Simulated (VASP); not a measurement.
# Ag3Pt4 in VASP: a series of runs

The runs below take Ag3Pt4 through single point, with PBEsol+U.

Everything below comes from runs of VASP 6.6.1. Logs are shortened: lines on timing, memory, paths and dates and some standing lists are left out, and cuts for length are marked.

### 1 The slab as given

The cell holds a slab with vacuum, 7 atoms: a = 2.795 Å, b = 2.795 Å, c = 29.239 Å, α = 90.00°, β = 90.00°, γ = 120.00°.

### 2 Single point, PBEsol+U

File INCAR:

```
PREC = Accurate
ENCUT = 520
EDIFF = 1E-6
ISMEAR = -1
SIGMA = 0.05
LREAL = False
LASPH = True
NELM = 100
ALGO = Fast
ISIF = 2
LWAVE = False
LCHARG = False
LMAXMIX = 4
LDAU = True
LDAUTYPE = 2
LDAUL = 2 2
LDAUU = 3 3
LDAUJ = 0 0
LDAUPRINT = 1
LDIPOL = True
IDIPOL = 3
DIPOL = 0.5 0.5 0.500
GGA = PS
```

File KPOINTS:

```
Automatic mesh
0
Gamma
  8 8 1
```

File POSCAR:

```
Ag3Pt4
1.0
    2.7953457527      0.0000000000      0.0000000000
   -1.3976728764      2.4208404343      0.0000000000
    0.0000000000      0.0000000000     29.2394945589
Pt Ag
4 3
Direct
    0.3333333333      0.6666666667      0.2565023819
    0.0000000000      0.0000000000      0.4188341273
    0.6666666667      0.3333333333      0.5811658727
    0.3333333333      0.6666666667      0.7434976181
    0.6666666667      0.3333333333      0.3376682546
    0.3333333333      0.6666666667      0.5000000000
    0.0000000000      0.0000000000      0.6623317454
```

Potentials or basis: VASP PAW PBE potentials, release 64 (Pt, Ag).

Launch:

```sh
$ cat potpaw_PBE.64/Pt/POTCAR potpaw_PBE.64/Ag/POTCAR > POTCAR
$ mpirun -np 1 vasp_std > vasp.out
```

OUTCAR:

```text
PREC = Accurate
   ENCUT = 520
   EDIFF = 1E-6
   ISMEAR = -1
   LREAL = False
   LASPH = True
   NELM = 100
   ISIF = 2
   GGA = PS

 ion  position               nearest neighbor table
   1  0.333  0.667  0.257-   5 2.87   5 2.87   5 2.87
   2  0.000  0.000  0.419-   6 2.87   5 2.87   6 2.87   5 2.87   6 2.87   5 2.87
   3  0.667  0.333  0.581-   6 2.87   7 2.87   6 2.87   7 2.87   7 2.87   6 2.87
   4  0.333  0.667  0.743-   7 2.87   7 2.87   7 2.87
   5  0.667  0.333  0.338-   1 2.87   2 2.87   1 2.87   2 2.87   2 2.87   1 2.87
   6  0.333  0.667  0.500-   3 2.87   2 2.87   3 2.87   2 2.87   2 2.87   3 2.87
   7  0.000  0.000  0.662-   4 2.87   3 2.87   4 2.87   3 2.87   4 2.87   3 2.87

  LATTYP: Found a hexagonal cell.
 ALAT       =     2.7953457527
 C/A-ratio  =    10.4600636721

  Lattice vectors:

 A1 = (   2.7953457527,   0.0000000000,   0.0000000000)
 A2 = (  -1.3976728764,   2.4208404343,   0.0000000000)
 A3 = (   0.0000000000,   0.0000000000,  29.2394945589)

Analysis of symmetry for initial positions (statically):
=====================================================================
 Subroutine PRICEL returns:
 Original cell was already a primitive cell.

 Routine SETGRP: Setting up the symmetry group for a
 hexagonal supercell.

 Subroutine GETGRP returns: Found 12 space group operations
 (whereof  6 operations were pure point group operations)
 out of a pool of 24 trial point group operations.

The static configuration has the point symmetry C_3v.
 The point group associated with its full space group is D_3d.

Analysis of symmetry for dynamics (positions and initial velocities):
=====================================================================
 Subroutine PRICEL returns:
 Original cell was already a primitive cell.

 Routine SETGRP: Setting up the symmetry group for a
 hexagonal supercell.

 Subroutine GETGRP returns: Found 12 space group operations
 (whereof  6 operations were pure point group operations)
 out of a pool of 24 trial point group operations.

The dynamic configuration has the point symmetry C_3v.
 The point group associated with its full space group is D_3d.

 Subroutine INISYM returns: Found 12 space group operations
 (whereof  6 operations are pure point group operations),
 and found     1 'primitive' translations

----------------------------------------------------------------------------------------

                                     Primitive cell

  volume of cell :     197.8662

  direct lattice vectors                    reciprocal lattice vectors
     2.795345753  0.000000000  0.000000000     0.357737500  0.206539842  0.000000000
    -1.397672876  2.420840434  0.000000000     0.000000000  0.413079683  0.000000000
     0.000000000  0.000000000 29.239494559     0.000000000  0.000000000  0.034200318

  length of vectors
     2.795345753  2.795345753 29.239494559     0.413079683  0.413079683  0.034200318

  position of ions in fractional coordinates (direct lattice)
     0.333333333  0.666666667  0.256502382
     0.000000000  0.000000000  0.418834127
     0.666666667  0.333333333  0.581165873
     0.333333333  0.666666667  0.743497618
     0.666666667  0.333333333  0.337668255
     0.333333333  0.666666667  0.500000000
     0.000000000  0.000000000  0.662331745

  ion indices of the primitive-cell ions
   primitive index   ion index
                 1           1
                 2           2
                 3           3
                 4           4
                 5           5
                 6           6
                 7           7

----------------------------------------------------------------------------------------

 KPOINTS: Automatic mesh

Automatic generation of k-mesh.
 Grid dimensions read from file:
 generate k-points for:    8    8    1

 Generating k-lattice:

  Cartesian coordinates                     Fractional coordinates (reciprocal lattice)
     0.044717187  0.025817480  0.000000000     0.125000000 -0.000000000  0.000000000
     0.000000000  0.051634960  0.000000000     0.000000000  0.125000000  0.000000000
     0.000000000  0.000000000  0.034200318     0.000000000  0.000000000  1.000000000

  Length of vectors
     0.051634960  0.051634960  0.034200318

  Shift w.r.t. Gamma in fractional coordinates (k-lattice)
     0.000000000  0.000000000  0.000000000

 Subroutine IBZKPT returns following result:
 ===========================================

 Found     10 irreducible k-points:

 Following reciprocal coordinates:
            Coordinates               Weight
  0.000000  0.000000  0.000000      1.000000
  0.125000  0.000000  0.000000      6.000000
  0.250000  0.000000  0.000000      6.000000
  0.375000  0.000000  0.000000      6.000000
  0.500000  0.000000  0.000000      3.000000
  0.125000  0.125000  0.000000      6.000000
  0.250000  0.125000  0.000000     12.000000
  0.375000  0.125000  0.000000     12.000000
  0.250000  0.250000  0.000000      6.000000
  0.375000  0.250000  0.000000      6.000000
   k-points           NKPTS =     10   k-points in BZ     NKDIM =     10   number of bands    NBANDS=     43
   number of dos      NEDOS =    301   number of ions     NIONS =      7
   total plane-waves  NPLWV = 129024
   dimension x,y,z NGX =    24 NGY =   24 NGZ =  224
   dimension x,y,z NGXF=    48 NGYF=   48 NGZF=  448
   ions per type =               4   3
   NGX,Y,Z   is equivalent  to a cutoff of  14.27, 14.27, 12.74 a.u.
   NGXF,Y,Z  is equivalent  to a cutoff of  28.55, 28.55, 25.47 a.u.
 SYSTEM =  unknown system
   PREC   = accura    normal or accurate (medium, high low for compatibility)
   ISTART =      0    job   : 0-new  1-cont  2-samecut
   ICHARG =      2    charge: 1-file 2-atom 10-const
   ISPIN  =      1    spin polarized calculation?
   LNONCOLLINEAR =      F non collinear calculations
   LSORBIT =      F    spin-orbit coupling
   LASPH  =      T    aspherical Exc in radial PAW
   ENCUT  =  520.0 eV  38.22 Ry    6.18 a.u.   5.20  5.20 54.37*2*pi/ulx,y,z
   NELM   =    100;   NELMIN=  2; NELMDL= -5     # of ELM steps
   EDIFF  = 0.1E-05   stopping-criterion for ELM
   LREAL  =      F    real-space projection
   EDIFFG = 0.1E-04   stopping-criterion for IOM
   NSW    =      0    number of steps for IOM
   IBRION =     -1    ionic relax: 0-MD 1-quasi-New 2-CG
[... 6 lines left out ...]
   NELECT =      73.0000    total number of electrons
   NUPDOWN=      -1.0000    fix difference up-down
   EMIN   =  10.00;   EMAX   =-10.00  energy-range for DOS
   EFERMI =   0.00;   METHOD = LEGACY
   ISMEAR =    -1;   SIGMA  =   0.05  broadening in eV -4-tet -1-fermi 0-gaus
   EFERMI_NEDOS =   21; number of points for ismear=-14 and -15
   IALGO  =     68    algorithm
   IMIX   =      4    mixing-type and parameters
     AMIX     =   0.40;   BMIX     =  1.00
     AMIX_MAG =   1.60;   BMIX_MAG =  1.00
  volume/ion in A,a.u.               =      28.27       190.75
  Fermi-wavevector in a.u.,A,eV,Ry     =   1.174155  2.218830 18.757521  1.378639
  Thomas-Fermi vector in A             =   2.310556
   LORBIT       =      0    0 simple, 1 ext, 2 COOP (PROOUT), +10 PAW based schemes
 LDA+U is selected, type is set to LDAUTYPE =  2
   angular momentum for each species LDAUL =     2    2
   U (eV)           for each species LDAUU =   3.0  3.0
   J (eV)           for each species LDAUJ =   0.0  0.0
   GGA     = PS    functional components
   LHFCALC =     F    Hartree Fock is set to
   AEXX    =    0.0000 exact exchange contribution
   IVDW    =     0    specifies the selected vdW correction
   LEPSILON=     F    determine dielectric tensor
   LRPA    =     F    only Hartree local field effects (RPA)
 non-spin polarized calculation
 RMM-DIIS sequential band-by-band and
  energy-cutoff  :      520.00
  volume of cell :      197.87
 maximum number of plane-waves:      5365
 NGX is ok and might be reduce to    24
   NGX = 11   NGY = 11   NGZ =109

atom =   1  type =  1  l = 2

 onsite density matrix

spin component  1

  0.7489  0.0000  0.0000  0.0060 -0.0000
  0.0000  0.8979  0.0000 -0.0000  0.0060
  0.0000  0.0000  0.8518  0.0000  0.0000
  0.0060 -0.0000  0.0000  0.8979 -0.0000
 -0.0000  0.0060  0.0000 -0.0000  0.7489

spin component  2

  0.7489  0.0000  0.0000  0.0060 -0.0000
  0.0000  0.8979  0.0000 -0.0000  0.0060
  0.0000  0.0000  0.8518  0.0000  0.0000
  0.0060 -0.0000  0.0000  0.8979 -0.0000
 -0.0000  0.0060  0.0000 -0.0000  0.7489
[... 199 lines left out ...]
 occupancies and eigenvectors

  o =  0.9293  v = -0.0000  0.0000  1.0000  0.0000 -0.0000  0.0000  0.0000  0.0000  0.0000  0.0000      0.0000  0.0000  0.0000  0.0000  0.0000  0.0000  0.0000  0.0000  0.0000  0.0000
  o =  0.9293  v =  0.0000  0.0000  0.0000  0.0000  0.0000 -0.0000  0.0000  1.0000  0.0000 -0.0000      0.0000  0.0000  0.0000  0.0000  0.0000  0.0000  0.0000  0.0000  0.0000  0.0000
  o =  0.9349  v = -0.8619  0.1061 -0.0000  0.4529 -0.2019  0.0000  0.0000  0.0000  0.0000  0.0000      0.0000  0.0000  0.0000  0.0000  0.0000  0.0000  0.0000  0.0000  0.0000  0.0000
  o =  0.9349  v =  0.0000  0.0000  0.0000  0.0000  0.0000 -0.8619  0.1061 -0.0000  0.4529 -0.2019      0.0000  0.0000  0.0000  0.0000  0.0000  0.0000  0.0000  0.0000  0.0000  0.0000
  o =  0.9349  v = -0.2019 -0.4529  0.0000  0.1061  0.8619  0.0000  0.0000  0.0000  0.0000  0.0000      0.0000  0.0000  0.0000  0.0000  0.0000  0.0000  0.0000  0.0000  0.0000  0.0000
  o =  0.9349  v =  0.0000  0.0000  0.0000  0.0000  0.0000 -0.2019 -0.4529  0.0000  0.1061  0.8619      0.0000  0.0000  0.0000  0.0000  0.0000  0.0000  0.0000  0.0000  0.0000  0.0000
  o =  0.9416  v =  0.0000  0.0000  0.0000  0.0000  0.0000  0.4529  0.2019  0.0000  0.8619  0.1061      0.0000  0.0000  0.0000  0.0000  0.0000  0.0000  0.0000  0.0000  0.0000  0.0000
  o =  0.9416  v =  0.4529  0.2019  0.0000  0.8619  0.1061  0.0000  0.0000  0.0000  0.0000  0.0000      0.0000  0.0000  0.0000  0.0000  0.0000  0.0000  0.0000  0.0000  0.0000  0.0000
  o =  0.9416  v =  0.1061 -0.8619 -0.0000  0.2019 -0.4529  0.0000  0.0000  0.0000  0.0000  0.0000      0.0000  0.0000  0.0000  0.0000  0.0000  0.0000  0.0000  0.0000  0.0000  0.0000
  o =  0.9416  v =  0.0000  0.0000  0.0000  0.0000  0.0000  0.1061 -0.8619 -0.0000  0.2019 -0.4529      0.0000  0.0000  0.0000  0.0000  0.0000  0.0000  0.0000  0.0000  0.0000  0.0000

 number of electron      73.0000009 magnetization

 dipolmoment           0.000000      0.000000     -0.000000 electrons x Angstroem

 Free energy of the ion-electron system (eV)
  ---------------------------------------------------
  ext. energy  EPLUGINS =         0.00000000
  ---------------------------------------------------
  free energy    TOTEN  =       -24.87299250 eV

  energy without entropy =      -24.81751997  energy(sigma->0) =      -24.84525623

 E-fermi :   2.3909     XC(G=0):  -7.9123

 val. band max:        2.3838780698   @ k =   0.2500   0.1250   0.0000
 cond. band min:       2.4213754855   @ k =   0.2500   0.1250   0.0000
 fundamental gap:      0.0374974157
 Fermi energy:         2.3908613635

 k-point     1 :       0.0000    0.0000    0.0000
  band No.  band energies     occupation
      1      -5.5829      2.00000
      2      -5.1582      2.00000
      3      -4.5714      2.00000
      4      -4.4204      2.00000
      5      -4.2089      2.00000
      6      -4.0510      2.00000
[... 449 lines left out ...]
     42       8.3477      0.00000
     43       8.4826      0.00000

------------------------ aborting loop because EDIFF is reached ----------------------------------------

 vacuum level on the upper side and lower side of the slab       (xc-potential included)        -0.172        -0.172

  FORCE on cell =-STRESS in cart. coord.  units (eV):
  Direction    XX          YY          ZZ          XY          YZ          ZX
  --------------------------------------------------------------------------------------
  -------------------------------------------------------------------------------------
  Total      -10.7738778    -10.7738778     -6.3592242      0.0000000     -0.0000000      0.0000000
  in kB      -87.2390784    -87.2390784    -51.4924033      0.0000000     -0.0000000      0.0000000
  external PRESSURE =     -75.3235200 kB  Pullay stress =       0.0000000 kB

 VOLUME and BASIS-vectors are now :
 -----------------------------------------------------------------------------
  energy-cutoff  :      520.00
  volume of cell :      197.87
      direct lattice vectors                 reciprocal lattice vectors
     2.795345753  0.000000000  0.000000000     0.357737500  0.206539842  0.000000000
    -1.397672876  2.420840434  0.000000000     0.000000000  0.413079683  0.000000000
     0.000000000  0.000000000 29.239494559     0.000000000  0.000000000  0.034200318

 POSITION                                       TOTAL-FORCE (eV/Angst)
 -----------------------------------------------------------------------------------
     -0.00000      1.61389      7.50000        -0.000000      0.000000      0.488970
      0.00000      0.00000     12.24650        -0.000000      0.000000      0.036213
      1.39767      0.80695     16.99300         0.000000      0.000000     -0.036213
     -0.00000      1.61389     21.73949         0.000000     -0.000000     -0.488970
      1.39767      0.80695      9.87325        -0.000000     -0.000000     -0.095558
     -0.00000      1.61389     14.61975         0.000000      0.000000      0.000000
      0.00000      0.00000     19.36625        -0.000000      0.000000      0.095558
 -----------------------------------------------------------------------------------
    total drift:                                0.000000     -0.000000     -0.000000

  FREE ENERGIE OF THE ION-ELECTRON SYSTEM (eV)
  ---------------------------------------------------
  free  energy   TOTEN  =       -24.8729925037 eV

  energy  without entropy=      -24.8175199661  energy(sigma->0) =      -24.84525623

 vacuum level on the upper side and lower side of the slab         8.097         8.097
```

Wall time 4.6 min (1 thread of Intel Xeon Platinum 8375C at 2.90GHz (Ice Lake), shared host); peak memory 0.39 GiB.

Results:

- Free energy: -24.8730 eV
- Largest force: 0.489 eV/Å
- Band gap on the k mesh: none (metal or under the smearing width)

Forces in eV/Å, atoms in the order of the input:
```
Pt   0.000  0.000  0.489
Pt   0.000  0.000  0.036
Pt   0.000  0.000 -0.036
Pt   0.000  0.000 -0.489
Ag   0.000  0.000 -0.096
Ag   0.000  0.000  0.000
Ag   0.000  0.000  0.096
```

Eigenvalues of the final occupation matrices:
| site | spin | trace | eigenvalues |
| --- | --- | --- | --- |
| site 1 d | 1 | 4.15 | 0.75 0.75 0.85 0.90 0.90 |
| site 1 d | 2 | 4.15 | 0.75 0.75 0.85 0.90 0.90 |
| site 2 d | 1 | 4.17 | 0.79 0.79 0.84 0.88 0.88 |
| site 2 d | 2 | 4.17 | 0.79 0.79 0.84 0.88 0.88 |
| site 3 d | 1 | 4.17 | 0.79 0.79 0.84 0.88 0.88 |
| site 3 d | 2 | 4.17 | 0.79 0.79 0.84 0.88 0.88 |
| site 4 d | 1 | 4.15 | 0.75 0.75 0.85 0.90 0.90 |
| site 4 d | 2 | 4.15 | 0.75 0.75 0.85 0.90 0.90 |
| site 5 d | 1 | 4.68 | 0.93 0.93 0.93 0.94 0.94 |
| site 5 d | 2 | 4.68 | 0.93 0.93 0.93 0.94 0.94 |
| site 6 d | 1 | 4.68 | 0.93 0.93 0.93 0.94 0.94 |
| site 6 d | 2 | 4.68 | 0.93 0.93 0.93 0.94 0.94 |

Caveat: the PAW data sets were made with another functional, which shifts forces and pressure a little; U without spin polarisation on a metal has little footing; the U is typed as a test and isn't derived for this compound. Spin-orbit coupling is left out, which matters for the levels of Pt.

### 3 Single point, PBEsol+U

Edit INCAR of step 2 so:

```diff
@@ -16,3 +16,3 @@
 LDAUL = 2 2
-LDAUU = 3 3
+LDAUU = 4 4
 LDAUJ = 0 0
```

KPOINTS is that of step 2.

POSCAR is that of step 2.

Potentials or basis: VASP PAW PBE potentials, release 64 (Pt, Ag).

Launch:

```sh
$ cat potpaw_PBE.64/Pt/POTCAR potpaw_PBE.64/Ag/POTCAR > POTCAR
$ mpirun -np 1 vasp_std > vasp.out
```

It took 4.6 min on 1 thread of Intel Xeon Platinum 8375C at 2.90GHz (Ice Lake), shared host; peak memory 0.38 GiB.

Results (log left out):

```yaml
Free_energy: -21.3498 eV
Largest_force: 0.563 eV/Å
Band_gap_on_the_k_mesh: none (metal or under the smearing width)
```

Forces on the atoms (eV/Å):
```
Pt   0.000  0.000  0.563
Pt   0.000  0.000  0.027
Pt   0.000  0.000 -0.027
Pt   0.000  0.000 -0.563
Ag   0.000  0.000 -0.090
Ag   0.000  0.000  0.000
Ag   0.000  0.000  0.090
```

Levels at points of the mesh, in eV from the Fermi level:
```tsv
k point	band 34	band 35	band 36	band 37	band 38	band 39
(0.00, 0.00, 0.00)	-1.11	-1.11	-0.99	-0.99	-0.85	-0.85
(0.50, 0.00, 0.00)	0.66	0.66	1.13	1.81	2.34	2.34
```

Eigenvalues of the final occupation matrices:
| site | spin | trace | eigenvalues |
| --- | --- | --- | --- |
| site 1 d | 1 | 4.20 | 0.76 0.76 0.86 0.91 0.91 |
| site 1 d | 2 | 4.20 | 0.76 0.76 0.86 0.91 0.91 |
| site 2 d | 1 | 4.23 | 0.80 0.80 0.85 0.89 0.89 |
| site 2 d | 2 | 4.23 | 0.80 0.80 0.85 0.89 0.89 |
| site 3 d | 1 | 4.23 | 0.80 0.80 0.85 0.89 0.89 |
| site 3 d | 2 | 4.23 | 0.80 0.80 0.85 0.89 0.89 |
| site 4 d | 1 | 4.20 | 0.76 0.76 0.86 0.91 0.91 |
| site 4 d | 2 | 4.20 | 0.76 0.76 0.86 0.91 0.91 |
| site 5 d | 1 | 4.71 | 0.94 0.94 0.94 0.95 0.95 |
| site 5 d | 2 | 4.71 | 0.94 0.94 0.94 0.95 0.95 |
| site 6 d | 1 | 4.70 | 0.94 0.94 0.94 0.95 0.95 |
| site 6 d | 2 | 4.70 | 0.94 0.94 0.94 0.95 0.95 |

Caveat: the PAW data sets were made with another functional, which shifts forces and pressure a little; U without spin polarisation on a metal has little footing; the U is typed as a test and isn't derived for this compound.

### 4 Single point, PBEsol+U

Edit INCAR of step 3 so:

```diff
@@ -16,3 +16,3 @@
 LDAUL = 2 2
-LDAUU = 4 4
+LDAUU = 5 5
 LDAUJ = 0 0
```

KPOINTS is that of step 3.

POSCAR is that of step 3.

Launch:

```sh
$ cat potpaw_PBE.64/Pt/POTCAR potpaw_PBE.64/Ag/POTCAR > POTCAR
$ mpirun -np 1 vasp_std > vasp.out
```

Run time: 3.7 min. Hardware: 1 thread of Intel Xeon Platinum 8375C at 2.90GHz (Ice Lake), shared host; peak memory 0.38 GiB.

The run converged. Its results:

```
Free energy            : -18.0560 eV
Largest force          : 0.641 eV/Å
Band gap on the k mesh : none (metal or under the smearing width)
```

Forces in eV/Å, atoms in the order of the input:
```
Pt   0.000  0.000  0.641
Pt   0.000  0.000  0.023
Pt   0.000  0.000 -0.023
Pt   0.000  0.000 -0.641
Ag   0.000  0.000 -0.092
Ag   0.000  0.000  0.000
Ag   0.000  0.000  0.092
```

Levels at points of the mesh, in eV from the Fermi level:
| k point | band 32 | band 33 | band 34 | band 35 | band 36 | band 37 | band 38 | band 39 | band 40 | band 41 |
| --- | --- | --- | --- | --- | --- | --- | --- | --- | --- | --- |
| (0.00, 0.00, 0.00) | -2.40 | -1.24 | -1.24 | -1.14 | -1.14 | -1.02 | -1.02 | -1.01 | -0.99 | -0.99 |
| (0.50, 0.00, 0.00) | 0.47 | 0.48 | 0.65 | 0.65 | 1.30 | 1.96 | 2.48 | 2.49 | 3.11 | 3.38 |

Eigenvalues of the final occupation matrices:
| site | spin | trace | eigenvalues |
| --- | --- | --- | --- |
| site 1 d | 1 | 4.26 | 0.77 0.77 0.88 0.92 0.92 |
| site 1 d | 2 | 4.26 | 0.77 0.77 0.88 0.92 0.92 |
| site 2 d | 1 | 4.29 | 0.82 0.82 0.86 0.90 0.90 |
| site 2 d | 2 | 4.29 | 0.82 0.82 0.86 0.90 0.90 |
| site 3 d | 1 | 4.29 | 0.82 0.82 0.86 0.90 0.90 |
| site 3 d | 2 | 4.29 | 0.82 0.82 0.86 0.90 0.90 |
| site 4 d | 1 | 4.26 | 0.77 0.77 0.88 0.92 0.92 |
| site 4 d | 2 | 4.26 | 0.77 0.77 0.88 0.92 0.92 |
| site 5 d | 1 | 4.73 | 0.94 0.95 0.95 0.95 0.95 |
| site 5 d | 2 | 4.73 | 0.94 0.95 0.95 0.95 0.95 |
| site 6 d | 1 | 4.73 | 0.94 0.94 0.94 0.95 0.95 |
| site 6 d | 2 | 4.73 | 0.94 0.94 0.94 0.95 0.95 |

Caveat: the PAW data sets were made with another functional, which shifts forces and pressure a little; U without spin polarisation on a metal has little footing; the U is typed as a test and isn't derived for this compound.

### 5 Summary

```csv
U,gap on the mesh (eV),largest force (eV/Å)
"Ag d U = 3 eV, Pt d U = 3 eV",none,0.49
"Ag d U = 4 eV, Pt d U = 4 eV",none,0.56
"Ag d U = 5 eV, Pt d U = 5 eV",none,0.64
```

Alike in all rows: task single point; level PBEsol+U; potentials or basis VASP PAW PBE potentials, release 64 (Pt, Ag); no spin polarisation; cell as given; k mesh 8 × 8 × 1; cutoff (eV) 520; smearing fermi-dirac 0.05 eV.

Every run on the cell as given and a fine mesh finds a metal.

Caveats: the PAW data sets were made with another functional, which shifts forces and pressure a little; U without spin polarisation on a metal has little footing; the U is typed as a test and isn't derived for this compound.

Absolute energies hang on the potentials; compare differences alone.
